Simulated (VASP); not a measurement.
# BaSn5 (P6/mmm) in VASP: a series of runs

Runs on BaSn5. Level: LDA. Tasks: single point.

Everything below comes from runs of VASP 6.6.1. Logs are shortened: lines on timing, memory, paths and dates and some standing lists are left out, and cuts for length are marked.

## (1) The cell of the first run

Symmetry: P6/mmm, No. 191, hexagonal system. Conventional cell: a = 5.387 Å, b = 5.387 Å, c = 7.313 Å, α = 90.00°, β = 90.00°, γ = 120.00°. Within 4.8 Å of Ba (site symmetry 6/mmm) lie 14 Sn at 3.66 to 3.79 Å. Within 3.9 Å of Sn (site symmetry 3m) lie 7 Sn at 2.98 to 3.45 Å and 3 Ba at 3.79 Å. Sn (site symmetry 6/mmm) has 12 Sn at 3.45 Å and 2 Ba at 3.66 Å within 4.5 Å.

## (2) Single point, LDA

The input, INCAR:

```
SYSTEM = BaSn5
PREC = Accurate
ENCUT = 500
EDIFF = 1E-6
ISMEAR = 1
SIGMA = 0.1
LREAL = .FALSE.
LASPH = .TRUE.
NELM = 120
ALGO = Normal
ISIF = 2
LWAVE = .FALSE.
LCHARG = .TRUE.
LELF = .TRUE.
LVHAR = .TRUE.
NBANDS = 49
GGA_COMPAT = .FALSE.
```

The input, KPOINTS:

```
regular mesh
0
G
  2 2 1
  0 0 0
```

The input, POSCAR:

```
BaSn5
1.0
    5.3873500000      0.0000000000      0.0000000000
   -2.6936700000      4.6655800000      0.0000000000
    0.0000000000      0.0000000000      7.3130600000
Ba Sn
1 5
Direct
    0.0000000000      0.0000000000      0.5000000000
    0.6666666667      0.3333333333      0.7959900000
    0.0000000000      0.0000000000      0.0000000000
    0.6666666667      0.3333333333      0.2040100000
    0.3333333333      0.6666666667      0.2040100000
    0.3333333333      0.6666666667      0.7959900000
```

Potentials or basis: VASP PAW LDA potentials, release 64 (Ba_sv, Sn_d).

Command:

```console
$ cat potpaw_LDA.64/Ba_sv/POTCAR potpaw_LDA.64/Sn_d/POTCAR > POTCAR
$ mpirun -np 1 vasp_std > vasp.out
```

OUTCAR:

```text
SYSTEM = BaSn5
   PREC = Accurate
   ENCUT = 500
   EDIFF = 1E-6
   ISMEAR = 1
   LREAL = .FALSE.
   LASPH = .TRUE.
   NELM = 120
   ISIF = 2

 ion  position               nearest neighbor table
   1  0.000  0.000  0.500-   3 3.66   3 3.66   4 3.79   5 3.79   6 3.79   2 3.79   5 3.79   6 3.79
                             2 3.79   4 3.79   2 3.79   4 3.79   5 3.79   6 3.79
   2  0.667  0.333  0.796-   4 2.98   6 3.11   6 3.11   6 3.11   3 3.45   3 3.45   3 3.45   1 3.79
                             1 3.79   1 3.79
   3  0.000  0.000  0.000-   2 3.45   4 3.45   5 3.45   6 3.45   5 3.45   6 3.45   2 3.45   4 3.45
                             2 3.45   4 3.45   5 3.45   6 3.45   1 3.66   1 3.66
   4  0.667  0.333  0.204-   2 2.98   5 3.11   5 3.11   5 3.11   3 3.45   3 3.45   3 3.45   1 3.79
                             1 3.79   1 3.79
   5  0.333  0.667  0.204-   6 2.98   4 3.11   4 3.11   4 3.11   3 3.45   3 3.45   3 3.45   1 3.79
                             1 3.79   1 3.79
   6  0.333  0.667  0.796-   5 2.98   2 3.11   2 3.11   2 3.11   3 3.45   3 3.45   3 3.45   1 3.79
                             1 3.79   1 3.79

  LATTYP: Found a hexagonal cell.
 ALAT       =     5.3873500000
 C/A-ratio  =     1.3574503234

  Lattice vectors:

 A1 = (   5.3873500000,   0.0000000000,   0.0000000000)
 A2 = (  -2.6936700000,   4.6655800000,   0.0000000000)
 A3 = (   0.0000000000,   0.0000000000,   7.3130600000)

Analysis of symmetry for initial positions (statically):
=====================================================================
 Subroutine PRICEL returns:
 Original cell was already a primitive cell.

 Routine SETGRP: Setting up the symmetry group for a
 hexagonal supercell.

 Subroutine GETGRP returns: Found 24 space group operations
 (whereof 24 operations were pure point group operations)
 out of a pool of 24 trial point group operations.

The static configuration has the point symmetry D_6h.

Analysis of symmetry for dynamics (positions and initial velocities):
=====================================================================
 Subroutine PRICEL returns:
 Original cell was already a primitive cell.

 Routine SETGRP: Setting up the symmetry group for a
 hexagonal supercell.

 Subroutine GETGRP returns: Found 24 space group operations
 (whereof 24 operations were pure point group operations)
 out of a pool of 24 trial point group operations.

The dynamic configuration has the point symmetry D_6h.

 Subroutine INISYM returns: Found 24 space group operations
 (whereof 24 operations are pure point group operations),
 and found     1 'primitive' translations

----------------------------------------------------------------------------------------

                                     Primitive cell

  volume of cell :     183.8146

  direct lattice vectors                    reciprocal lattice vectors
     5.387350000  0.000000000  0.000000000     0.185620017  0.107167613  0.000000000
    -2.693670000  4.665580000  0.000000000     0.000000000  0.214335624  0.000000000
     0.000000000  0.000000000  7.313060000     0.000000000  0.000000000  0.136741665

  length of vectors
     5.387350000  5.387345803  7.313060000     0.214335457  0.214335624  0.136741665

  position of ions in fractional coordinates (direct lattice)
     0.000000000  0.000000000  0.500000000
     0.666666667  0.333333333  0.795990000
     0.000000000  0.000000000  0.000000000
     0.666666667  0.333333333  0.204010000
     0.333333333  0.666666667  0.204010000
     0.333333333  0.666666667  0.795990000

  ion indices of the primitive-cell ions
   primitive index   ion index
                 1           1
                 2           2
                 3           3
                 4           4
                 5           5
                 6           6

----------------------------------------------------------------------------------------

 KPOINTS: regular mesh

Automatic generation of k-mesh.
 Grid dimensions read from file:
 generate k-points for:    2    2    1

 Generating k-lattice:

  Cartesian coordinates                     Fractional coordinates (reciprocal lattice)
     0.092810009  0.053583807  0.000000000     0.500000000 -0.000000000  0.000000000
     0.000000000  0.107167812  0.000000000     0.000000000  0.500000000  0.000000000
     0.000000000  0.000000000  0.136741665     0.000000000  0.000000000  1.000000000

  Length of vectors
     0.107167728  0.107167812  0.136741665

  Shift w.r.t. Gamma in fractional coordinates (k-lattice)
     0.000000000  0.000000000  0.000000000

 Subroutine IBZKPT returns following result:
 ===========================================

 Found      2 irreducible k-points:

 Following reciprocal coordinates:
            Coordinates               Weight
  0.000000  0.000000  0.000000      1.000000
  0.500000  0.000000  0.000000      3.000000
   k-points           NKPTS =      2   k-points in BZ     NKDIM =      2   number of bands    NBANDS=     49
   number of dos      NEDOS =    301   number of ions     NIONS =      6
   total plane-waves  NPLWV =  86400
   dimension x,y,z NGX =    40 NGY =   40 NGZ =   54
   dimension x,y,z NGXF=    80 NGYF=   80 NGZF=  108
   ions per type =               1   5
   NGX,Y,Z   is equivalent  to a cutoff of  12.34, 12.34, 12.28 a.u.
   NGXF,Y,Z  is equivalent  to a cutoff of  24.69, 24.69, 24.55 a.u.
 SYSTEM =  BaSn5
   PREC   = accura    normal or accurate (medium, high low for compatibility)
   ISTART =      0    job   : 0-new  1-cont  2-samecut
   ICHARG =      2    charge: 1-file 2-atom 10-const
   ISPIN  =      1    spin polarized calculation?
   LNONCOLLINEAR =      F non collinear calculations
   LSORBIT =      F    spin-orbit coupling
   LASPH  =      T    aspherical Exc in radial PAW
   ENCUT  =  500.0 eV  36.75 Ry    6.06 a.u.   9.82  9.82 13.33*2*pi/ulx,y,z
   NELM   =    120;   NELMIN=  2; NELMDL= -5     # of ELM steps
   EDIFF  = 0.1E-05   stopping-criterion for ELM
   LREAL  =      F    real-space projection
   EDIFFG = 0.1E-04   stopping-criterion for IOM
   NSW    =      0    number of steps for IOM
   IBRION =     -1    ionic relax: 0-MD 1-quasi-New 2-CG
   NFREE  =      0    steps in history (QN), initial steepest desc. (CG)
   ISIF   =      2    stress and relaxation
   ISYM   =      2    0-nonsym 1-usesym 2-fastsym
   POTIM  = 0.5000    time-step for ionic-motion
   TEBEG  =    0.0;   TEEND  =   0.0 temperature during run
   PSTRESS=    0.0 pullay stress
   NELECT =      80.0000    total number of electrons
   NUPDOWN=      -1.0000    fix difference up-down
   EMIN   =  10.00;   EMAX   =-10.00  energy-range for DOS
   EFERMI =   0.00;   METHOD = LEGACY
   ISMEAR =     1;   SIGMA  =   0.10  broadening in eV -4-tet -1-fermi 0-gaus
   EFERMI_NEDOS =   21; number of points for ismear=-14 and -15
   IALGO  =     38    algorithm
   IMIX   =      4    mixing-type and parameters
     AMIX     =   0.40;   BMIX     =  1.00
     AMIX_MAG =   1.60;   BMIX_MAG =  1.00
  volume/ion in A,a.u.               =      30.64       206.74
  Fermi-wavevector in a.u.,A,eV,Ry     =   1.240637  2.344465 20.941828  1.539181
  Thomas-Fermi vector in A             =   2.375069
   LORBIT       =      0    0 simple, 1 ext, 2 COOP (PROOUT), +10 PAW based schemes
   GGA     = CA    functional components
   LHFCALC =     F    Hartree Fock is set to
   AEXX    =    0.0000 exact exchange contribution
   IVDW    =     0    specifies the selected vdW correction
   LEPSILON=     F    determine dielectric tensor
   LRPA    =     F    only Hartree local field effects (RPA)
 non-spin polarized calculation
 Methfessel and Paxton  Order N= 1 SIGMA  =   0.10
  energy-cutoff  :      500.00
  volume of cell :      183.81
 maximum number of plane-waves:      4695
 NGX is ok and might be reduce to    40
   NGX = 19   NGY = 19   NGZ = 27

 number of electron      80.0000029 magnetization

 Free energy of the ion-electron system (eV)
  ---------------------------------------------------
  ext. energy  EPLUGINS =         0.00000000
  ---------------------------------------------------
  free energy    TOTEN  =       -27.97229985 eV

  energy without entropy =      -27.95367665  energy(sigma->0) =      -27.96609212

 E-fermi :   6.6972     XC(G=0): -10.0282

 val. band max:        6.6110569611   @ k =   0.0000   0.0000   0.0000
 cond. band min:       6.7191203959   @ k =   0.0000   0.0000   0.0000
 fundamental gap:      0.1080634348
 Fermi energy:         6.6971692881

 k-point     1 :       0.0000    0.0000    0.0000
  band No.  band energies     occupation
      1     -22.1555      2.00000
      2     -15.3158      2.00000
      3     -15.3158      2.00000
      4     -15.2406      2.00000
      5     -15.2406      2.00000
      6     -15.2210      2.00000
      7     -15.0181      2.00000
      8     -14.9296      2.00000
      9     -14.9296      2.00000
     10     -14.9146      2.00000
     11     -14.9146      2.00000
     12     -14.9091      2.00000
     13     -14.9091      2.00000
     14     -14.9010      2.00000
     15     -14.8482      2.00000
     16     -14.8482      2.00000
     17     -14.8372      2.00000
     18     -14.8372      2.00000
     19     -14.8351      2.00000
     20     -14.8351      2.00000
     21     -14.8164      2.00000
     22     -14.8164      2.00000
     23     -14.8088      2.00000
     24     -14.7698      2.00000
     25     -14.7698      2.00000
     26     -14.6694      2.00000
     27      -7.5129      2.00000
     28      -7.3456      2.00000
     29      -7.3456      2.00000
     30      -4.3581      2.00000
     31      -1.5348      2.00000
     32       0.5261      2.00000
     33       1.0180      2.00000
     34       3.1725      2.00000
     35       3.3625      2.00000
     36       3.7414      2.00000
     37       3.7414      2.00000
     38       4.5619      2.00000
     39       4.5619      2.00000
     40       5.5385      2.00000
     41       5.5385      2.00000
     42       6.6111      2.00815
     43       6.7191      0.63821
     44       6.7537      0.19223
     45       6.7537      0.19219
     46       8.4515     -0.00000
     47       8.4515     -0.00000
     48       8.4821     -0.00000
     49       9.5069      0.00000

 k-point     2 :       0.5000    0.0000    0.0000
  band No.  band energies     occupation
      1     -22.1531      2.00000
      2     -15.3128      2.00000
      3     -15.3105      2.00000
      4     -15.2392      2.00000
      5     -15.2342      2.00000
      6     -15.2231      2.00000
      7     -14.9993      2.00000
      8     -14.9979      2.00000
      9     -14.9783      2.00000
     10     -14.9588      2.00000
     11     -14.9559      2.00000
     12     -14.9330      2.00000
     13     -14.9034      2.00000
     14     -14.8849      2.00000
     15     -14.8672      2.00000
     16     -14.8504      2.00000
     17     -14.8398      2.00000
     18     -14.8361      2.00000
     19     -14.8218      2.00000
     20     -14.7897      2.00000
     21     -14.7892      2.00000
     22     -14.7731      2.00000
     23     -14.7712      2.00000
     24     -14.7639      2.00000
     25     -14.7079      2.00000
     26     -14.6968      2.00000
     27      -7.4695      2.00000
     28      -7.4586      2.00000
     29      -7.3667      2.00000
     30      -2.6857      2.00000
     31      -2.3860      2.00000
     32      -0.6902      2.00000
     33       0.0525      2.00000
     34       0.5649      2.00000
     35       2.4078      2.00000
     36       3.6738      2.00000
     37       4.2360      2.00000
     38       4.2529      2.00000
     39       5.0467      2.00000
     40       6.7417      0.32307
     41       8.0911     -0.00000
     42       8.2266     -0.00000
     43       8.4344     -0.00000
     44       8.6900     -0.00000
     45       9.0642      0.00000
     46       9.8553      0.00000
     47      10.2291      0.00000
     48      10.2343      0.00000
     49      10.5303      0.00000

------------------------ aborting loop because EDIFF is reached ----------------------------------------

  FORCE on cell =-STRESS in cart. coord.  units (eV):
  Direction    XX          YY          ZZ          XY          YZ          ZX
  --------------------------------------------------------------------------------------
  -------------------------------------------------------------------------------------
  Total       -4.2727341     -4.2727305     -2.9651119     -0.0000046      0.0000000     -0.0000000
  in kB      -37.2422985    -37.2422673    -25.8447125     -0.0000399      0.0000000     -0.0000000
  external PRESSURE =     -33.4430928 kB  Pullay stress =       0.0000000 kB

 VOLUME and BASIS-vectors are now :
 -----------------------------------------------------------------------------
  energy-cutoff  :      500.00
  volume of cell :      183.81
      direct lattice vectors                 reciprocal lattice vectors
     5.387350000  0.000000000  0.000000000     0.185620017  0.107167613  0.000000000
    -2.693670000  4.665580000  0.000000000     0.000000000  0.214335624  0.000000000
     0.000000000  0.000000000  7.313060000     0.000000000  0.000000000  0.136741665

 POSITION                                       TOTAL-FORCE (eV/Angst)
 -----------------------------------------------------------------------------------
      0.00000      0.00000      3.65653         0.000000      0.000000     -0.000000
      2.69368      1.55519      5.82112         0.000000     -0.000000     -0.418524
      0.00000      0.00000      0.00000         0.000000      0.000000     -0.000000
      2.69368      1.55519      1.49194        -0.000000      0.000000      0.418524
      0.00000      3.11039      1.49194        -0.000000      0.000000      0.418524
      0.00000      3.11039      5.82112        -0.000000      0.000000     -0.418524
 -----------------------------------------------------------------------------------
    total drift:                                0.000000     -0.000000      0.000000

  FREE ENERGIE OF THE ION-ELECTRON SYSTEM (eV)
  ---------------------------------------------------
  free  energy   TOTEN  =       -27.9722998521 eV

  energy  without entropy=      -27.9536766514  energy(sigma->0) =      -27.96609212
```

It took 20 s on 1 thread of Intel Xeon (Emerald Rapids), shared host; peak memory 0.22 GiB.

Results:

- Free energy: -27.9723 eV
- Pressure: -3.3 GPa
- Largest force: 0.419 eV/Å
- Band gap on the k mesh: zero (bands 40 and 41 overlap by 1.20 eV)

Forces on the atoms (eV/Å):
```
Ba   0.000  0.000  0.000
Sn   0.000  0.000 -0.419
Sn   0.000  0.000  0.000
Sn   0.000  0.000  0.419
Sn   0.000  0.000  0.419
Sn   0.000  0.000 -0.419
```

Caveat: the k points lie up to 0.86 Å⁻¹ apart, too coarse for converged energies and pressures of a metal; spin-orbit coupling is left out, which moves the levels of the heavy elements.

## (3) Single point, LDA

The input, INCAR:

```
PREC     = Accurate       # precision mode
ENCUT    = 500            # plane-wave cutoff, eV
EDIFF    = 1E-6           # SCF threshold, eV
ISMEAR   = 1              # smearing method
SIGMA    = 0.1            # smearing width, eV
LREAL    = False          # projectors in reciprocal space
LASPH    = True           # aspherical terms in the spheres
NELM     = 120            # most SCF steps
ALGO     = Normal         # electronic algorithm
ISIF     = 2              # what is computed and relaxed
LWAVE    = False          # write WAVECAR
LCHARG   = False          # write CHGCAR
NBANDS   = 49             # bands
GGA_COMPAT= False
```

The input, KPOINTS:

```
regular mesh
0
Gamma
  3 3 2
```

POSCAR is that of step 2.

Potentials or basis: VASP PAW LDA potentials, release 64 (Ba_sv, Sn_d).

Command:

```console
$ cat potpaw_LDA.64/Ba_sv/POTCAR potpaw_LDA.64/Sn_d/POTCAR > POTCAR
$ mpirun -np 1 vasp_std > vasp.out
```

It took 40 s on 1 thread of Intel Xeon 8481C, shared host; peak memory 0.24 GiB.

It converged, with:

* Free energy: -26.6676 eV
* Pressure: -1.9 GPa
* Largest force: 0.379 eV/Å
* Band gap on the k mesh: zero (bands 40 and 41 overlap by 1.41 eV)

Forces on the atoms (eV/Å):
```
Ba   0.000  0.000  0.000
Sn   0.000  0.000  0.379
Sn   0.000  0.000  0.000
Sn   0.000  0.000 -0.379
Sn   0.000  0.000 -0.379
Sn   0.000  0.000  0.379
```

Stress tensor (GPa, compression positive):
```
-0.93  0.00  0.00
 0.00 -0.93  0.00
 0.00  0.00 -3.97
```

Levels at points of the mesh, in eV from the Fermi level:
```csv
k point,band 38,band 39,band 40,band 41,band 42,band 43
"(0.00, 0.00, 0.00)",-1.48,-1.48,-0.66,-0.66,0.30,0.61
"(0.00, 0.00, 0.50)",-1.73,-1.51,-1.50,-1.41,-1.41,0.89
```

Caveat: the k points lie up to 0.45 Å⁻¹ apart, too coarse for converged energies and pressures of a metal; spin-orbit coupling is left out, which moves the levels of the heavy elements.

The gap in the log of VASP goes by the Fermi energy; the results here count the filled bands.